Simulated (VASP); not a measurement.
# Cs2AgSbBr6 (Fm-3m) in VASP: a series of runs

The runs below take Cs2AgSbBr6 through single point, with PBEsol.

Everything below comes from runs of VASP 6.6.1. Logs are shortened: lines on timing, memory, paths and dates and some standing lists are left out, and cuts for length are marked.

### 1 The cell of the first run

It takes space group Fm-3m (No. 225, cubic). Conventional cell: a = 10.856 Å, b = 10.856 Å, c = 10.856 Å, α = 90.00°, β = 90.00°, γ = 90.00°. Cs (site symmetry -43m) has 12 Br at 3.84 Å and 4 Ag at 4.70 Å and 4 Sb at 4.70 Å within 5.0 Å. Within 3.5 Å of Ag (site symmetry m-3m) lie 6 Br at 2.68 Å. Within 3.6 Å of Sb (site symmetry m-3m) lie 6 Br at 2.74 Å. Within 3.5 Å of Br (site symmetry 4mm) lie 1 Ag at 2.68 Å and 1 Sb at 2.74 Å.

### 2 Single point, PBEsol (31.98 Å³/atom)

INCAR reads:

```
SYSTEM = Cs2AgSbBr6
PREC     = Accurate       ! precision mode
ENCUT    = 520            ! plane-wave cutoff, eV
EDIFF    = 1E-6           ! SCF threshold, eV
ISMEAR   = 0              ! smearing method
SIGMA    = 0.02           ! smearing width, eV
LREAL    = .False.        ! projectors in reciprocal space
LASPH    = .True.         ! aspherical terms in the spheres
NELM     = 80             ! most SCF steps
ALGO     = Normal         ! electronic algorithm
ISIF     = 2              ! what is computed and relaxed
LWAVE    = .False.        ! write WAVECAR
LCHARG   = .False.        ! write CHGCAR
GGA      = PS             ! functional
NBANDS   = 49             ! bands
```

KPOINTS reads:

```
Automatic mesh
0
Gamma
  4 4 4
  0 0 0
```

POSCAR reads:

```
Cs2AgSbBr6
1.0
    0.0000000000      5.4278956884      5.4278956884
    5.4278956884      0.0000000000      5.4278956884
    5.4278956884      5.4278956884      0.0000000000
Cs Ag Sb Br
2 1 1 6
Direct
    0.7500000000      0.7500000000      0.7500000000
    0.2500000000      0.2500000000      0.2500000000
    0.5000000000      0.5000000000      0.5000000000
    0.0000000000      0.0000000000      0.0000000000
    0.7472843230      0.2527156770      0.2527156770
    0.2527156770      0.2527156770      0.7472843230
    0.2527156770      0.7472843230      0.7472843230
    0.2527156770      0.7472843230      0.2527156770
    0.7472843230      0.2527156770      0.7472843230
    0.7472843230      0.7472843230      0.2527156770
```

Potentials or basis: VASP PAW PBE potentials, release 64 (Cs_sv, Ag, Sb, Br).

On the command line:

```console
$ cat potpaw_PBE.64/Cs_sv/POTCAR potpaw_PBE.64/Ag/POTCAR potpaw_PBE.64/Sb/POTCAR potpaw_PBE.64/Br/POTCAR > POTCAR
$ mpirun -np 1 vasp_std > vasp.out
```

OUTCAR:

```text
SYSTEM = Cs2AgSbBr6
   PREC = Accurate
   ENCUT = 520
   EDIFF = 1E-6
   ISMEAR = 0
   LREAL = .False.
   LASPH = .True.
   NELM = 80
   ISIF = 2
   GGA = PS

 ion  position               nearest neighbor table
   1  0.750  0.750  0.750-
   2  0.250  0.250  0.250-
   3  0.500  0.500  0.500-   5 2.68   6 2.68   7 2.68   8 2.68   9 2.68  10 2.68
   4  0.000  0.000  0.000-   5 2.74   6 2.74   7 2.74   8 2.74   9 2.74  10 2.74
   5  0.747  0.253  0.253-   3 2.68   4 2.74
   6  0.253  0.253  0.747-   3 2.68   4 2.74
   7  0.253  0.747  0.747-   3 2.68   4 2.74
   8  0.253  0.747  0.253-   3 2.68   4 2.74
   9  0.747  0.253  0.747-   3 2.68   4 2.74
  10  0.747  0.747  0.253-   3 2.68   4 2.74

  LATTYP: Found a face centered cubic cell.
 ALAT       =    10.8557913768

  Lattice vectors:

 A1 = (   0.0000000000,   5.4278956884,   5.4278956884)
 A2 = (   5.4278956884,   0.0000000000,   5.4278956884)
 A3 = (   5.4278956884,   5.4278956884,   0.0000000000)

Analysis of symmetry for initial positions (statically):
=====================================================================
 Subroutine PRICEL returns:
 Original cell was already a primitive cell.

 Routine SETGRP: Setting up the symmetry group for a
 face centered cubic supercell.

 Subroutine GETGRP returns: Found 48 space group operations
 (whereof 48 operations were pure point group operations)
 out of a pool of 48 trial point group operations.

The static configuration has the point symmetry O_h .

Analysis of symmetry for dynamics (positions and initial velocities):
=====================================================================
 Subroutine PRICEL returns:
 Original cell was already a primitive cell.

 Routine SETGRP: Setting up the symmetry group for a
 face centered cubic supercell.

 Subroutine GETGRP returns: Found 48 space group operations
 (whereof 48 operations were pure point group operations)
 out of a pool of 48 trial point group operations.

The dynamic configuration has the point symmetry O_h .

 Subroutine INISYM returns: Found 48 space group operations
 (whereof 48 operations are pure point group operations),
 and found     1 'primitive' translations

----------------------------------------------------------------------------------------

                                     Primitive cell

  volume of cell :     319.8339

  direct lattice vectors                    reciprocal lattice vectors
     0.000000000  5.427895688  5.427895688    -0.092116730  0.092116730  0.092116730
     5.427895688  0.000000000  5.427895688     0.092116730 -0.092116730  0.092116730
     5.427895688  5.427895688  0.000000000     0.092116730  0.092116730 -0.092116730

  length of vectors
     7.676203698  7.676203698  7.676203698     0.159550856  0.159550856  0.159550856

  position of ions in fractional coordinates (direct lattice)
     0.750000000  0.750000000  0.750000000
     0.250000000  0.250000000  0.250000000
     0.500000000  0.500000000  0.500000000
     0.000000000  0.000000000  0.000000000
     0.747284323  0.252715677  0.252715677
     0.252715677  0.252715677  0.747284323
     0.252715677  0.747284323  0.747284323
     0.252715677  0.747284323  0.252715677
     0.747284323  0.252715677  0.747284323
     0.747284323  0.747284323  0.252715677

  ion indices of the primitive-cell ions
   primitive index   ion index
                 1           1
                 2           2
                 3           3
                 4           4
                 5           5
                 6           6
                 7           7
                 8           8
                 9           9
                10          10

----------------------------------------------------------------------------------------

 KPOINTS: Automatic mesh

Automatic generation of k-mesh.
 Grid dimensions read from file:
 generate k-points for:    4    4    4

 Generating k-lattice:

  Cartesian coordinates                     Fractional coordinates (reciprocal lattice)
    -0.023029182  0.023029182  0.023029182     0.250000000  0.000000000  0.000000000
     0.023029182 -0.023029182  0.023029182     0.000000000  0.250000000  0.000000000
     0.023029182  0.023029182 -0.023029182     0.000000000  0.000000000  0.250000000

  Length of vectors
     0.039887714  0.039887714  0.039887714

  Shift w.r.t. Gamma in fractional coordinates (k-lattice)
     0.000000000  0.000000000  0.000000000

 Subroutine IBZKPT returns following result:
 ===========================================

 Found      8 irreducible k-points:

 Following reciprocal coordinates:
            Coordinates               Weight
  0.000000  0.000000  0.000000      1.000000
  0.250000  0.000000  0.000000      8.000000
  0.500000  0.000000  0.000000      4.000000
  0.250000  0.250000  0.000000      6.000000
  0.500000  0.250000  0.000000     24.000000
 -0.250000  0.250000  0.000000     12.000000
  0.500000  0.500000  0.000000      3.000000
 -0.250000  0.500000  0.250000      6.000000
   k-points           NKPTS =      8   k-points in BZ     NKDIM =      8   number of bands    NBANDS=     49
   number of dos      NEDOS =    301   number of ions     NIONS =     10
   total plane-waves  NPLWV = 216000
   dimension x,y,z NGX =    60 NGY =   60 NGZ =   60
   dimension x,y,z NGXF=   120 NGYF=  120 NGZF=  120
   ions per type =               2   1   1   6
   NGX,Y,Z   is equivalent  to a cutoff of  12.99, 12.99, 12.99 a.u.
   NGXF,Y,Z  is equivalent  to a cutoff of  25.99, 25.99, 25.99 a.u.
 SYSTEM =  Cs2AgSbBr6
   PREC   = accura    normal or accurate (medium, high low for compatibility)
   ISTART =      0    job   : 0-new  1-cont  2-samecut
   ICHARG =      2    charge: 1-file 2-atom 10-const
   ISPIN  =      1    spin polarized calculation?
   LNONCOLLINEAR =      F non collinear calculations
   LSORBIT =      F    spin-orbit coupling
   LASPH  =      T    aspherical Exc in radial PAW
   ENCUT  =  520.0 eV  38.22 Ry    6.18 a.u.  14.27 14.27 14.27*2*pi/ulx,y,z
   NELM   =     80;   NELMIN=  2; NELMDL= -5     # of ELM steps
   EDIFF  = 0.1E-05   stopping-criterion for ELM
   LREAL  =      F    real-space projection
   EDIFFG = 0.1E-04   stopping-criterion for IOM
   NSW    =      0    number of steps for IOM
   IBRION =     -1    ionic relax: 0-MD 1-quasi-New 2-CG
   NFREE  =      0    steps in history (QN), initial steepest desc. (CG)
   ISIF   =      2    stress and relaxation
   ISYM   =      2    0-nonsym 1-usesym 2-fastsym
   POTIM  = 0.5000    time-step for ionic-motion
   TEBEG  =    0.0;   TEEND  =   0.0 temperature during run
   PSTRESS=    0.0 pullay stress
   NELECT =      76.0000    total number of electrons
   NUPDOWN=      -1.0000    fix difference up-down
   EMIN   =  10.00;   EMAX   =-10.00  energy-range for DOS
   EFERMI =   0.00;   METHOD = LEGACY
   ISMEAR =     0;   SIGMA  =   0.02  broadening in eV -4-tet -1-fermi 0-gaus
   EFERMI_NEDOS =   21; number of points for ismear=-14 and -15
   IALGO  =     38    algorithm
   IMIX   =      4    mixing-type and parameters
     AMIX     =   0.40;   BMIX     =  1.00
     AMIX_MAG =   1.60;   BMIX_MAG =  1.00
  volume/ion in A,a.u.               =      31.98       215.83
  Fermi-wavevector in a.u.,A,eV,Ry     =   1.014000  1.916182 13.989450  1.028196
  Thomas-Fermi vector in A             =   2.147202
   LORBIT       =      0    0 simple, 1 ext, 2 COOP (PROOUT), +10 PAW based schemes
   GGA     = PS    functional components
   LHFCALC =     F    Hartree Fock is set to
   AEXX    =    0.0000 exact exchange contribution
   IVDW    =     0    specifies the selected vdW correction
   LEPSILON=     F    determine dielectric tensor
   LRPA    =     F    only Hartree local field effects (RPA)
 non-spin polarized calculation
 Gauss-broadening in eV      SIGMA  =   0.02
  energy-cutoff  :      520.00
  volume of cell :      319.83
 maximum number of plane-waves:      8652
 NGX is ok and might be reduce to    60
   NGX = 29   NGY = 29   NGZ = 29

 number of electron      76.0000001 magnetization

 Free energy of the ion-electron system (eV)
  ---------------------------------------------------
  ext. energy  EPLUGINS =         0.00000000
  ---------------------------------------------------
  free energy    TOTEN  =       -31.54493161 eV

  energy without entropy =      -31.54493161  energy(sigma->0) =      -31.54493161

 E-fermi :   2.6796     XC(G=0):  -8.7693

 val. band max:        2.5740854123   @ k =   0.5000   0.5000   0.0000
 cond. band min:       3.0669041388   @ k =   0.5000   0.0000   0.0000
 fundamental gap:      0.4928187265
 Fermi energy:         2.6796344607

 k-point     1 :       0.0000    0.0000    0.0000
  band No.  band energies     occupation
      1     -18.6951      2.00000
      2     -18.6825      2.00000
      3     -13.1320      2.00000
      4     -12.4830      2.00000
      5     -12.4830      2.00000
      6     -12.4830      2.00000
[... 41 lines left out ...]
     48       7.0889      0.00000
     49       7.5607      0.00000

 k-point     2 :       0.2500    0.0000    0.0000
  band No.  band energies     occupation
      1     -18.6928      2.00000
      2     -18.6839      2.00000
      3     -13.0688      2.00000
      4     -12.5841      2.00000
      5     -12.4610      2.00000
      6     -12.4610      2.00000
[... 41 lines left out ...]
     48       7.4771      0.00000
     49       7.7858      0.00000

 k-point     3 :       0.5000    0.0000    0.0000
  band No.  band energies     occupation
      1     -18.6880      2.00000
      2     -18.6880      2.00000
      3     -12.9622      2.00000
      4     -12.7277      2.00000
      5     -12.4285      2.00000
      6     -12.4285      2.00000
[... 249 lines left out ...]
     48       8.1501      0.00000
     49       8.5947      0.00000

 k-point     8 :      -0.2500    0.5000    0.2500
  band No.  band energies     occupation
      1     -18.6877      2.00000
      2     -18.6877      2.00000
      3     -12.9355      2.00000
      4     -12.6577      2.00000
      5     -12.4929      2.00000
      6     -12.4929      2.00000
[... 41 lines left out ...]
     48       8.0176      0.00000
     49       8.3211      0.00000

------------------------ aborting loop because EDIFF is reached ----------------------------------------

  FORCE on cell =-STRESS in cart. coord.  units (eV):
  Direction    XX          YY          ZZ          XY          YZ          ZX
  --------------------------------------------------------------------------------------
  -------------------------------------------------------------------------------------
  Total        4.0262542      4.0262542      4.0262542     -0.0000000     -0.0000000      0.0000000
  in kB       20.1691364     20.1691364     20.1691364     -0.0000000     -0.0000000      0.0000000
  external PRESSURE =      20.1691364 kB  Pullay stress =       0.0000000 kB

 VOLUME and BASIS-vectors are now :
 -----------------------------------------------------------------------------
  energy-cutoff  :      520.00
  volume of cell :      319.83
      direct lattice vectors                 reciprocal lattice vectors
     0.000000000  5.427895688  5.427895688    -0.092116730  0.092116730  0.092116730
     5.427895688  0.000000000  5.427895688     0.092116730 -0.092116730  0.092116730
     5.427895688  5.427895688  0.000000000     0.092116730  0.092116730 -0.092116730

 POSITION                                       TOTAL-FORCE (eV/Angst)
 -----------------------------------------------------------------------------------
      8.14184      8.14184      8.14184         0.000000      0.000000      0.000000
      2.71395      2.71395      2.71395        -0.000000     -0.000000      0.000000
      5.42790      5.42790      5.42790         0.000000      0.000000      0.000000
      0.00000      0.00000      0.00000         0.000000      0.000000      0.000000
      2.74343      5.42790      5.42790        -0.000562      0.000000      0.000000
      5.42790      5.42790      2.74343         0.000000      0.000000     -0.000562
      8.11236      5.42790      5.42790         0.000562      0.000000      0.000000
      5.42790      2.74343      5.42790         0.000000     -0.000562      0.000000
      5.42790      8.11236      5.42790         0.000000      0.000562      0.000000
      5.42790      5.42790      8.11236         0.000000      0.000000      0.000562
 -----------------------------------------------------------------------------------
    total drift:                                0.000000      0.000000     -0.000000

  FREE ENERGIE OF THE ION-ELECTRON SYSTEM (eV)
  ---------------------------------------------------
  free  energy   TOTEN  =       -31.5449316145 eV

  energy  without entropy=      -31.5449316145  energy(sigma->0) =      -31.54493161
```

Run time: 5 min. Hardware: 1 thread of Intel Xeon 8259CL, shared host; peak memory 0.54 GiB.

What came out:

| Property | Result |
| --- | --- |
| Free energy | -31.5449 eV |
| Pressure | 2.0 GPa |
| Band gap on the k mesh | 0.49 eV (least direct gap 1.91 eV) |

Caveat: semilocal functionals underestimate gaps, and a narrow one can read as zero; the PAW data sets were made with another functional, which shifts forces and pressure a little; spin-orbit coupling is left out, which moves the levels of the heavy elements. A k mesh can miss the band edges.

(Part 1 of 3 ends here.)
